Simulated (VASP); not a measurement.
# YNi2B2C (I4/mmm) in VASP: single point with r2SCAN+D4

Aim: the single point of YNi2B2C with r2SCAN+D4.

Program: VASP 6.6.1. These are calculated values, not measurements. Logs are shortened: lines on timing, memory, paths and dates and some standing lists are left out, and cuts for length are marked.

## Step 1: The cell of the first run

It takes space group I4/mmm (No. 139, tetragonal). The conventional cell has a = 3.508 Å, b = 3.508 Å, c = 10.375 Å, α = 90.00°, β = 90.00°, γ = 90.00°. Y (site symmetry 4/mmm) has 4 C at 2.48 Å and 8 B at 2.89 Å and 8 Ni at 3.13 Å within 3.3 Å. Within 2.7 Å of Ni (site symmetry -4m2) lie 4 B at 2.07 Å and 4 Ni at 2.48 Å. B (site symmetry 4mm) has 1 C at 1.49 Å and 4 Ni at 2.07 Å within 2.1 Å. C (site symmetry 4/mmm) has 2 B at 1.49 Å within 2.0 Å.

## Step 2: Single point, r2SCAN+D4, collinear spin, ferromagnetic start

Input file POSCAR:

```
YNi2B2C
1.0
   -1.7539047404      1.7539047404      5.1873619286
    1.7539047404     -1.7539047404      5.1873619286
    1.7539047404      1.7539047404     -5.1873619286
Y Ni B C
1 2 2 1
Direct
    0.5000000000      0.5000000000      0.0000000000
    0.7500000000      0.2500000000      0.5000000000
    0.2500000000      0.7500000000      0.5000000000
    0.1436879263      0.1436879263      0.0000000000
    0.8563120737      0.8563120737      0.0000000000
    0.0000000000      0.0000000000      0.0000000000
```

Input file INCAR.step1:

```
PREC = Accurate ; ENCUT = 660
ISMEAR = 1 ; SIGMA = 0.1
LREAL = False ; LASPH = True
NELM = 200 ; ISPIN = 2
MAGMOM = 0 1 1 0 0 0 ; LMAXMIX = 4
NBANDS = 34 ; GGA = PE
ALGO = Normal ; EDIFF = 1E-5
LWAVE = True ; LCHARG = False
GGA_COMPAT = False ; KPAR = 4
```

Input file INCAR.step2:

```
PREC = Accurate ; ENCUT = 660
EDIFF = 1E-6 ; ISMEAR = 1
SIGMA = 0.1 ; LREAL = False
LASPH = True ; NELM = 200
ALGO = Normal ; ISIF = 2
LWAVE = False ; LCHARG = False
ISPIN = 2 ; MAGMOM = 0 1 1 0 0 0
LORBIT = 11 ; LMAXMIX = 4
METAGGA = R2SCAN ; LMIXTAU = True
IVDW = 13 ; VDW_S6 = 1.0
VDW_S8 = 0.6018749 ; VDW_A1 = 0.51559235
VDW_A2 = 5.77342911 ; NBANDS = 34
ISTART = 1 ; GGA_COMPAT = False
KPAR = 4
```

Input file KPOINTS:

```
Automatic mesh
0
Gamma
  11 11 11
```

Potentials or basis: VASP PAW PBE potentials, release 64 (Y_sv, Ni, B, C).

Launch:

```console
cat potpaw_PBE.64/Y_sv/POTCAR potpaw_PBE.64/Ni/POTCAR potpaw_PBE.64/B/POTCAR potpaw_PBE.64/C/POTCAR > POTCAR
cp INCAR.step1 INCAR
mpirun -np 4 vasp_std > vasp.out
cp INCAR.step2 INCAR
mpirun -np 4 vasp_std > vasp.out
```

OUTCAR:

```text
PREC = Accurate
   ENCUT = 660
   EDIFF = 1E-6
   ISMEAR = 1
   LREAL = False
   LASPH = True
   NELM = 200
   ISIF = 2
   ISPIN = 2
   LORBIT = 11
   METAGGA = R2SCAN
   IVDW = 13
   ISTART = 1

 ion  position               nearest neighbor table
   1  0.500  0.500  0.000-   6 2.48   6 2.48   6 2.48   6 2.48   5 2.89   4 2.89   5 2.89   4 2.89
                             5 2.89   4 2.89   5 2.89   4 2.89   3 3.13   2 3.13   3 3.13   3 3.13
   2  0.750  0.250  0.500-   5 2.07   4 2.07   5 2.07   4 2.07   3 2.48   3 2.48   3 2.48   3 2.48
                             1 3.13   1 3.13   1 3.13   1 3.13
   3  0.250  0.750  0.500-   5 2.07   4 2.07   5 2.07   4 2.07   2 2.48   2 2.48   2 2.48   2 2.48
                             1 3.13   1 3.13   1 3.13   1 3.13
   4  0.144  0.144  0.000-   6 1.49   3 2.07   2 2.07   2 2.07   3 2.07   1 2.89   1 2.89   1 2.89
                             1 2.89
   5  0.856  0.856  0.000-   6 1.49   3 2.07   2 2.07   2 2.07   3 2.07   1 2.89   1 2.89   1 2.89
                             1 2.89
   6  0.000  0.000  0.000-   4 1.49   5 1.49   1 2.48   1 2.48   1 2.48   1 2.48

  LATTYP: Found a body centered tetragonal cell.
 ALAT       =     3.5078094808
 C/A-ratio  =     2.9576075651

  Lattice vectors:

 A1 = (  -1.7539047404,   1.7539047404,   5.1873619286)
 A2 = (   1.7539047404,  -1.7539047404,   5.1873619286)
 A3 = (   1.7539047404,   1.7539047404,  -5.1873619286)

Analysis of symmetry for initial positions (statically):
=====================================================================
 Subroutine PRICEL returns:
 Original cell was already a primitive cell.

 Routine SETGRP: Setting up the symmetry group for a
 body centered tetragonal supercell.

 Subroutine GETGRP returns: Found 16 space group operations
 (whereof 16 operations were pure point group operations)
 out of a pool of 16 trial point group operations.

The static configuration has the point symmetry D_4h.

Analysis of symmetry for dynamics (positions and initial velocities):
=====================================================================
 Subroutine PRICEL returns:
 Original cell was already a primitive cell.

 Routine SETGRP: Setting up the symmetry group for a
 body centered tetragonal supercell.

 Subroutine GETGRP returns: Found 16 space group operations
 (whereof 16 operations were pure point group operations)
 out of a pool of 16 trial point group operations.

The dynamic configuration has the point symmetry D_4h.

Analysis of structural, dynamic, and magnetic symmetry:
=====================================================================
 Subroutine PRICEL returns:
 Original cell was already a primitive cell.

 Routine SETGRP: Setting up the symmetry group for a
[... 158 lines left out ...]
  free energy    TOTEN  =       -72.22190710 eV

  energy without entropy =      -72.21896711  energy(sigma->0) =      -72.22092710

 E-fermi :   7.5155     XC(G=0): -13.0222

 val. band max:        7.5040568455   @ k =  -0.2727  -0.3636   0.1818
 cond. band min:       7.5162303502   @ k =  -0.3636  -0.3636   0.0909
 fundamental gap:      0.0121735048
 Fermi energy:         7.5155223279

 spin component 1

 k-point     1 :       0.0000    0.0000    0.0000
  band No.  band energies     occupation
      1     -36.2963      1.00000
      2     -15.7369      1.00000
      3     -15.5808      1.00000
      4     -15.5808      1.00000
      5      -7.1804      1.00000
      6      -1.9418      1.00000
[... 829 lines left out ...]
     31      16.2013      0.00000
     32      17.0130      0.00000

 [... further k-points ...]

 spin component 2

 k-point     1 :       0.0000    0.0000    0.0000
  band No.  band energies     occupation
      1     -36.2962      1.00000
      2     -15.7369      1.00000
      3     -15.5808      1.00000
      4     -15.5808      1.00000
      5      -7.1804      1.00000
      6      -1.9419      1.00000
[... 829 lines left out ...]
     31      16.2013      0.00000
     32      17.0132      0.00000

 [... further k-points ...]

 [bands above 32 left out]

------------------------ aborting loop because EDIFF is reached ----------------------------------------

  DFT-D4 for vdW energy calculation

  Edisp (eV):   -0.74982

  FORCE on cell =-STRESS in cart. coord.  units (eV):
  Direction    XX          YY          ZZ          XY          YZ          ZX
  --------------------------------------------------------------------------------------
  -------------------------------------------------------------------------------------
  Total       0.02682     0.02682    -0.07045     0.00000     0.00000     0.00000
  in kB       0.67320     0.67320    -1.76848     0.00000     0.00000     0.00000
  external pressure =       -0.14 kB  Pullay stress =        0.00 kB

 VOLUME and BASIS-vectors are now :
 -----------------------------------------------------------------------------
  energy-cutoff  :      660.00
  volume of cell :       63.83
      direct lattice vectors                 reciprocal lattice vectors
    -1.753904740  1.753904740  5.187361929     0.000000000  0.285078196  0.096388108
     1.753904740 -1.753904740  5.187361929     0.285078196  0.000000000  0.096388108
     1.753904740  1.753904740 -5.187361929     0.285078196  0.285078196  0.000000000

 POSITION                                       TOTAL-FORCE (eV/Angst)
 -----------------------------------------------------------------------------------
      0.00000      0.00000      5.18736        -0.000000     -0.000000     -0.000000
      0.00000      1.75390      2.59368        -0.000000     -0.000000     -0.000000
      1.75390      0.00000      2.59368        -0.000000     -0.000000     -0.000000
      0.00000      0.00000      1.49072         0.000000      0.000000      0.063734
      0.00000      0.00000      8.88400        -0.000000     -0.000000     -0.063734
      0.00000      0.00000      0.00000        -0.000000     -0.000000     -0.000000
 -----------------------------------------------------------------------------------
    total drift:                                0.000000     -0.000000      0.000000

  FREE ENERGIE OF THE ION-ELECTRON SYSTEM (eV)
  ---------------------------------------------------
  free  energy   TOTEN  =       -72.9717222603 eV

  energy  without entropy=      -72.9687822711  energy(sigma->0) =      -72.97074226

 total charge

# of ion       s       p       d       f       tot
--------------------------------------------------
    1        2.157   6.460   1.076   0.078   9.771
    2        0.547   0.652   8.424   0.000   9.624
    3        0.547   0.652   8.424   0.000   9.624
    4        0.716   1.223   0.000   0.000   1.940
    5        0.716   1.223   0.000   0.000   1.940
    6        0.900   1.687   0.000   0.000   2.587
--------------------------------------------------
tot          5.583  11.899  17.924   0.078  35.485

 magnetization (x)

# of ion       s       p       d       f       tot
--------------------------------------------------
    1       -0.000   0.000   0.000   0.000   0.000
    2        0.000   0.000   0.000   0.000   0.000
    3        0.000   0.000   0.000   0.000   0.000
    4        0.000   0.000   0.000   0.000   0.000
    5        0.000   0.000   0.000   0.000   0.000
    6        0.000  -0.000   0.000   0.000  -0.000
--------------------------------------------------
tot          0.000   0.000   0.001   0.000   0.001
```

It took 17 min on 4 MPI ranks of Intel Xeon 6975P-C (Granite Rapids), shared host; peak memory 0.95 GiB.

Results:

| Quantity | Value |
| --- | --- |
| Free energy | -72.9717 eV |
| Pressure | 0.0 GPa |
| Largest force | 0.064 eV/Å |
| Net moment | 0.00 μB per cell |
| Valence electrons inside the program's atomic spheres | Y 9.77; Ni 9.62; B 1.94; C 2.59 |
| Dispersion energy per atom | -0.125 eV |

Forces in eV/Å, atoms in the order of the input:
```
Y    0.000  0.000  0.000
Ni   0.000  0.000  0.000
Ni   0.000  0.000  0.000
B    0.000  0.000  0.064
B    0.000  0.000 -0.064
C    0.000  0.000  0.000
```

Caveat: the moments typed at the start vanished in this run; the PAW data sets were made with another functional, which shifts forces and pressure a little.
